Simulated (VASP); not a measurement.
# ScCl3 (R-3) in VASP: single point with PBE+D3(BJ)

Aim: the single point of ScCl3 with PBE+D3(BJ).

Everything below comes from runs of VASP 6.6.1. Logs are shortened: lines on timing, memory, paths and dates and some standing lists are left out, and cuts for length are marked.

## Step 1: The crystal as given

It takes space group R-3 (No. 148, trigonal). The conventional cell has a = 6.351 Å, b = 6.351 Å, c = 17.691 Å, α = 90.00°, β = 90.00°, γ = 120.00°. Sc (site symmetry 3) is surrounded by 6 Cl at 2.49 Å. Around Cl (site symmetry 1) lie 2 Sc at 2.49 Å.

## Step 2: Single point, PBE+D3(BJ)

INCAR reads:

```
SYSTEM = ScCl3
ALGO = Fast ; EDIFF = 1E-6
ENCUT = 520 ; GGA = PE
ISIF = 2 ; ISMEAR = 0
IVDW = 12 ; LASPH = .TRUE.
LCHARG = .TRUE. ; LELF = .TRUE.
LREAL = .FALSE. ; LVHAR = .TRUE.
LWAVE = .FALSE. ; NBANDS = 42
NELM = 100 ; PREC = Accurate
SIGMA = 0.02
```

KPOINTS reads:

```
k-points
0
G
  6 6 6
  0 0 0
```

POSCAR reads:

```
ScCl3
1.0
    3.1754021546      1.8333192887      5.8971404331
   -3.1754021546      1.8333192887      5.8971404331
    0.0000000000     -3.6666385775      5.8971404331
Sc Cl
2 6
Direct
    0.3334270928      0.3334270928      0.3334270928
    0.6665729072      0.6665729072      0.6665729072
    0.0795960074      0.4365005535      0.7239868209
    0.7239868209      0.0795960074      0.4365005535
    0.4365005535      0.7239868209      0.0795960074
    0.9204039926      0.5634994465      0.2760131791
    0.2760131791      0.9204039926      0.5634994465
    0.5634994465      0.2760131791      0.9204039926
```

Potentials or basis: VASP PAW PBE potentials, release 64 (Sc_sv, Cl).

Command:

```sh
> cat potpaw_PBE.64/Sc_sv/POTCAR potpaw_PBE.64/Cl/POTCAR > POTCAR
> mpirun -np 1 vasp_std > vasp.out
```

OUTCAR:

```text
SYSTEM = ScCl3
   EDIFF = 1E-6
   ENCUT = 520
   GGA = PE
   ISIF = 2
   ISMEAR = 0
   IVDW = 12
   LASPH = .TRUE.
   LREAL = .FALSE.
   NELM = 100
   PREC = Accurate
 IVDW          = 12

 ion  position               nearest neighbor table
   1  0.333  0.333  0.333-   7 2.49   8 2.49   6 2.49   5 2.49   3 2.49   4 2.49
   2  0.667  0.667  0.667-   4 2.49   5 2.49   3 2.49   8 2.49   6 2.49   7 2.49
   3  0.080  0.437  0.724-   2 2.49   1 2.49
   4  0.724  0.080  0.437-   2 2.49   1 2.49
   5  0.437  0.724  0.080-   2 2.49   1 2.49
   6  0.920  0.563  0.276-   1 2.49   2 2.49
   7  0.276  0.920  0.563-   1 2.49   2 2.49
   8  0.563  0.276  0.920-   1 2.49   2 2.49

  LATTYP: Found a trigonal (rhomboedric) cell.
 ALAT       =     6.9440984833
 COS(alpha) =     0.5817887388

  Lattice vectors:

 A1 = (   3.1754021546,   1.8333192887,   5.8971404331)
 A2 = (  -3.1754021546,   1.8333192887,   5.8971404331)
 A3 = (   0.0000000000,  -3.6666385775,   5.8971404331)

Analysis of symmetry for initial positions (statically):
=====================================================================
 Subroutine PRICEL returns:
 Original cell was already a primitive cell.

 Routine SETGRP: Setting up the symmetry group for a
 trigonal (rhombohedral) supercell.

 Subroutine GETGRP returns: Found  6 space group operations
 (whereof  6 operations were pure point group operations)
 out of a pool of 12 trial point group operations.

The static configuration has the point symmetry S_6 .

Analysis of symmetry for dynamics (positions and initial velocities):
=====================================================================
 Subroutine PRICEL returns:
 Original cell was already a primitive cell.

 Routine SETGRP: Setting up the symmetry group for a
 trigonal (rhombohedral) supercell.

 Subroutine GETGRP returns: Found  6 space group operations
 (whereof  6 operations were pure point group operations)
 out of a pool of 12 trial point group operations.

The dynamic configuration has the point symmetry S_6 .

 Subroutine INISYM returns: Found  6 space group operations
 (whereof  6 operations are pure point group operations),
 and found     1 'primitive' translations

----------------------------------------------------------------------------------------

                                     Primitive cell

  volume of cell :     205.9821

  direct lattice vectors                    reciprocal lattice vectors
     3.175402155  1.833319289  5.897140433     0.157460371  0.090909787  0.056524571
    -3.175402155  1.833319289  5.897140433    -0.157460371  0.090909787  0.056524571
     0.000000000 -3.666638578  5.897140433     0.000000000 -0.181819575  0.056524571

  length of vectors
     6.944098483  6.944098483  6.944098483     0.190403217  0.190403217  0.190403217

  position of ions in fractional coordinates (direct lattice)
     0.333427093  0.333427093  0.333427093
     0.666572907  0.666572907  0.666572907
     0.079596007  0.436500553  0.723986821
     0.723986821  0.079596007  0.436500553
     0.436500553  0.723986821  0.079596007
     0.920403993  0.563499447  0.276013179
     0.276013179  0.920403993  0.563499447
     0.563499447  0.276013179  0.920403993

  ion indices of the primitive-cell ions
   primitive index   ion index
                 1           1
                 2           2
                 3           3
                 4           4
                 5           5
                 6           6
                 7           7
                 8           8

----------------------------------------------------------------------------------------

 KPOINTS: k-points

Automatic generation of k-mesh.
 Grid dimensions read from file:
 generate k-points for:    6    6    6

 Generating k-lattice:

  Cartesian coordinates                     Fractional coordinates (reciprocal lattice)
     0.026243395  0.015151631  0.009420762     0.166666667 -0.000000000 -0.000000000
    -0.026243395  0.015151631  0.009420762    -0.000000000  0.166666667 -0.000000000
     0.000000000 -0.030303262  0.009420762     0.000000000  0.000000000  0.166666667

  Length of vectors
     0.031733869  0.031733869  0.031733869

  Shift w.r.t. Gamma in fractional coordinates (k-lattice)
     0.000000000  0.000000000  0.000000000

 Subroutine IBZKPT returns following result:
 ===========================================

 Found     40 irreducible k-points:

 Following reciprocal coordinates:
            Coordinates               Weight
  0.000000  0.000000  0.000000      1.000000
  0.166667 -0.000000 -0.000000      6.000000
  0.333333 -0.000000  0.000000      6.000000
  0.500000  0.000000  0.000000      3.000000
  0.166667  0.166667  0.000000      6.000000
  0.333333  0.166667  0.000000      6.000000
[... 16 lines left out ...]
  0.333333  0.333333  0.166667      6.000000
  0.500000  0.333333  0.166667      6.000000
 [... further k-points ...]
   k-points           NKPTS =     40   k-points in BZ     NKDIM =     40   number of bands    NBANDS=     42
   number of dos      NEDOS =    301   number of ions     NIONS =      8
   total plane-waves  NPLWV = 157464
   dimension x,y,z NGX =    54 NGY =   54 NGZ =   54
   dimension x,y,z NGXF=   108 NGYF=  108 NGZF=  108
   ions per type =               2   6
   NGX,Y,Z   is equivalent  to a cutoff of  12.93, 12.93, 12.93 a.u.
   NGXF,Y,Z  is equivalent  to a cutoff of  25.86, 25.86, 25.86 a.u.
 SYSTEM =  ScCl3
   PREC   = accura    normal or accurate (medium, high low for compatibility)
   ISTART =      0    job   : 0-new  1-cont  2-samecut
   ICHARG =      2    charge: 1-file 2-atom 10-const
   ISPIN  =      1    spin polarized calculation?
   LNONCOLLINEAR =      F non collinear calculations
   LSORBIT =      F    spin-orbit coupling
   LASPH  =      T    aspherical Exc in radial PAW
   ENCUT  =  520.0 eV  38.22 Ry    6.18 a.u.  12.91 12.91 12.91*2*pi/ulx,y,z
   NELM   =    100;   NELMIN=  2; NELMDL= -5     # of ELM steps
   EDIFF  = 0.1E-05   stopping-criterion for ELM
   LREAL  =      F    real-space projection
   EDIFFG = 0.1E-04   stopping-criterion for IOM
   NSW    =      0    number of steps for IOM
   IBRION =     -1    ionic relax: 0-MD 1-quasi-New 2-CG
   NFREE  =      0    steps in history (QN), initial steepest desc. (CG)
   ISIF   =      2    stress and relaxation
   ISYM   =      2    0-nonsym 1-usesym 2-fastsym
   POTIM  = 0.5000    time-step for ionic-motion
   TEBEG  =    0.0;   TEEND  =   0.0 temperature during run
   PSTRESS=    0.0 pullay stress
   NELECT =      64.0000    total number of electrons
   NUPDOWN=      -1.0000    fix difference up-down
   EMIN   =  10.00;   EMAX   =-10.00  energy-range for DOS
   EFERMI =   0.00;   METHOD = LEGACY
   ISMEAR =     0;   SIGMA  =   0.02  broadening in eV -4-tet -1-fermi 0-gaus
   EFERMI_NEDOS =   21; number of points for ismear=-14 and -15
   IALGO  =     68    algorithm
   IMIX   =      4    mixing-type and parameters
     AMIX     =   0.40;   BMIX     =  1.00
     AMIX_MAG =   1.60;   BMIX_MAG =  1.00
  volume/ion in A,a.u.               =      25.75       173.75
  Fermi-wavevector in a.u.,A,eV,Ry     =   1.108813  2.095353 16.727904  1.229466
  Thomas-Fermi vector in A             =   2.245345
   LORBIT       =      0    0 simple, 1 ext, 2 COOP (PROOUT), +10 PAW based schemes
   GGA     = PE    functional components
   LHFCALC =     F    Hartree Fock is set to
   AEXX    =    0.0000 exact exchange contribution
   IVDW    =    12    specifies the selected vdW correction
   LEPSILON=     F    determine dielectric tensor
   LRPA    =     F    only Hartree local field effects (RPA)
 non-spin polarized calculation
 RMM-DIIS sequential band-by-band and
 Gauss-broadening in eV      SIGMA  =   0.02
  energy-cutoff  :      520.00
  volume of cell :      205.98
 maximum number of plane-waves:      5565
 NGX is ok and might be reduce to    54
   NGX = 25   NGY = 25   NGZ = 25

 number of electron      63.9999999 magnetization

 Free energy of the ion-electron system (eV)
  ---------------------------------------------------
  ext. energy  EPLUGINS =         0.00000000
  ---------------------------------------------------
  free energy    TOTEN  =       -40.40724600 eV

  energy without entropy =      -40.40724600  energy(sigma->0) =      -40.40724600

 E-fermi :  -0.1677     XC(G=0):  -8.3705

 val. band max:       -0.2704576650   @ k =   0.0000   0.0000   0.0000
 cond. band min:       3.4004885371   @ k =   0.5000   0.0000   0.0000
 fundamental gap:      3.6709462021
 Fermi energy:        -0.1676670093

 k-point     1 :       0.0000    0.0000    0.0000
  band No.  band energies     occupation
      1     -48.4322      2.00000
      2     -48.4243      2.00000
      3     -27.0784      2.00000
      4     -27.0784      2.00000
      5     -27.0572      2.00000
      6     -27.0289      2.00000
[... 34 lines left out ...]
     41       5.5139      0.00000
     42       6.6037      0.00000

 k-point     2 :       0.1667   -0.0000   -0.0000
  band No.  band energies     occupation
      1     -48.4317      2.00000
      2     -48.4247      2.00000
      3     -27.0801      2.00000
      4     -27.0752      2.00000
      5     -27.0554      2.00000
      6     -27.0307      2.00000
[... 34 lines left out ...]
     41       5.4932      0.00000
     42       6.9653      0.00000

 k-point     3 :       0.3333   -0.0000    0.0000
  band No.  band energies     occupation
      1     -48.4305      2.00000
      2     -48.4259      2.00000
      3     -27.0831      2.00000
      4     -27.0676      2.00000
      5     -27.0512      2.00000
      6     -27.0350      2.00000
[... 34 lines left out ...]
     41       5.4550      0.00000
     42       7.9536      0.00000

 k-point     4 :       0.5000    0.0000    0.0000
  band No.  band energies     occupation
      1     -48.4296      2.00000
      2     -48.4269      2.00000
      3     -27.0845      2.00000
      4     -27.0626      2.00000
      5     -27.0481      2.00000
      6     -27.0380      2.00000
[... 844 lines left out ...]
     41       5.4069      0.00000
     42       8.0905      0.00000

 k-point    23 :       0.3333    0.3333    0.1667
  band No.  band energies     occupation
      1     -48.4317      2.00000
      2     -48.4247      2.00000
      3     -27.0801      2.00000
      4     -27.0752      2.00000
      5     -27.0555      2.00000
      6     -27.0307      2.00000
[... 34 lines left out ...]
     41       5.4169      0.00000
     42       5.4956      0.00000

 k-point    24 :       0.5000    0.3333    0.1667
  band No.  band energies     occupation
      1     -48.4309      2.00000
      2     -48.4256      2.00000
      3     -27.0828      2.00000
      4     -27.0691      2.00000
      5     -27.0525      2.00000
      6     -27.0337      2.00000
[... 34 lines left out ...]
     41       5.3864      0.00000
     42       8.3097      0.00000

 [... further k-points ...]

------------------------ aborting loop because EDIFF is reached ----------------------------------------

 Edisp (eV)   -1.70519

 E8    (eV) :    -0.6541

  FORCE on cell =-STRESS in cart. coord.  units (eV):
  Direction    XX          YY          ZZ          XY          YZ          ZX
  --------------------------------------------------------------------------------------
  -------------------------------------------------------------------------------------
  Total       0.10405     0.10405     0.15675     0.00000    -0.00000     0.00000
  in kB       0.80936     0.80936     1.21925     0.00000    -0.00000     0.00000
  external pressure =        0.95 kB  Pullay stress =        0.00 kB

 VOLUME and BASIS-vectors are now :
 -----------------------------------------------------------------------------
  energy-cutoff  :      520.00
  volume of cell :      205.98
      direct lattice vectors                 reciprocal lattice vectors
     3.175402155  1.833319289  5.897140433     0.157460371  0.090909787  0.056524571
    -3.175402155  1.833319289  5.897140433    -0.157460371  0.090909787  0.056524571
     0.000000000 -3.666638578  5.897140433     0.000000000 -0.181819575  0.056524571

 POSITION                                       TOTAL-FORCE (eV/Angst)
 -----------------------------------------------------------------------------------
      0.00000     -0.00000      5.89880         0.000000     -0.000000      0.003843
      0.00000     -0.00000     11.79262         0.000000      0.000000     -0.003843
     -1.13332     -1.70843      7.31295         0.007709     -0.010790      0.017355
      2.04620     -0.12727      7.31295         0.005489      0.012071      0.017355
     -0.91288      1.83569      7.31295        -0.013199     -0.001282      0.017355
      1.13332      1.70843     10.37848        -0.007709      0.010790     -0.017355
     -2.04620      0.12727     10.37848        -0.005489     -0.012071     -0.017355
      0.91288     -1.83569     10.37848         0.013199      0.001282     -0.017355
 -----------------------------------------------------------------------------------
    total drift:                                0.000000     -0.000000      0.000000

  FREE ENERGIE OF THE ION-ELECTRON SYSTEM (eV)
  ---------------------------------------------------
  free  energy   TOTEN  =       -42.1124379049 eV

  energy  without entropy=      -42.1124379049  energy(sigma->0) =      -42.11243790
```

Run time: 8.8 min. Hardware: 1 thread of Intel Xeon Platinum 8559C (Emerald Rapids), shared host; peak memory 0.55 GiB.

Results:

```
Free energy                : -42.1124 eV
Pressure                   : 0.1 GPa
Largest force              : 0.022 eV/Å
Band gap on the k mesh     : 3.67 eV, indirect (least direct gap 3.83 eV)
Dispersion energy per atom : -0.213 eV
```

Forces in eV/Å, atoms in the order of the input:
```
Sc   0.000  0.000  0.004
Sc   0.000  0.000 -0.004
Cl   0.008 -0.011  0.017
Cl   0.005  0.012  0.017
Cl  -0.013 -0.001  0.017
Cl  -0.008  0.011 -0.017
Cl  -0.005 -0.012 -0.017
Cl   0.013  0.001 -0.017
```

A k mesh can miss the band edges. PBE gaps usually lie below the measured ones, often by a third to a half.
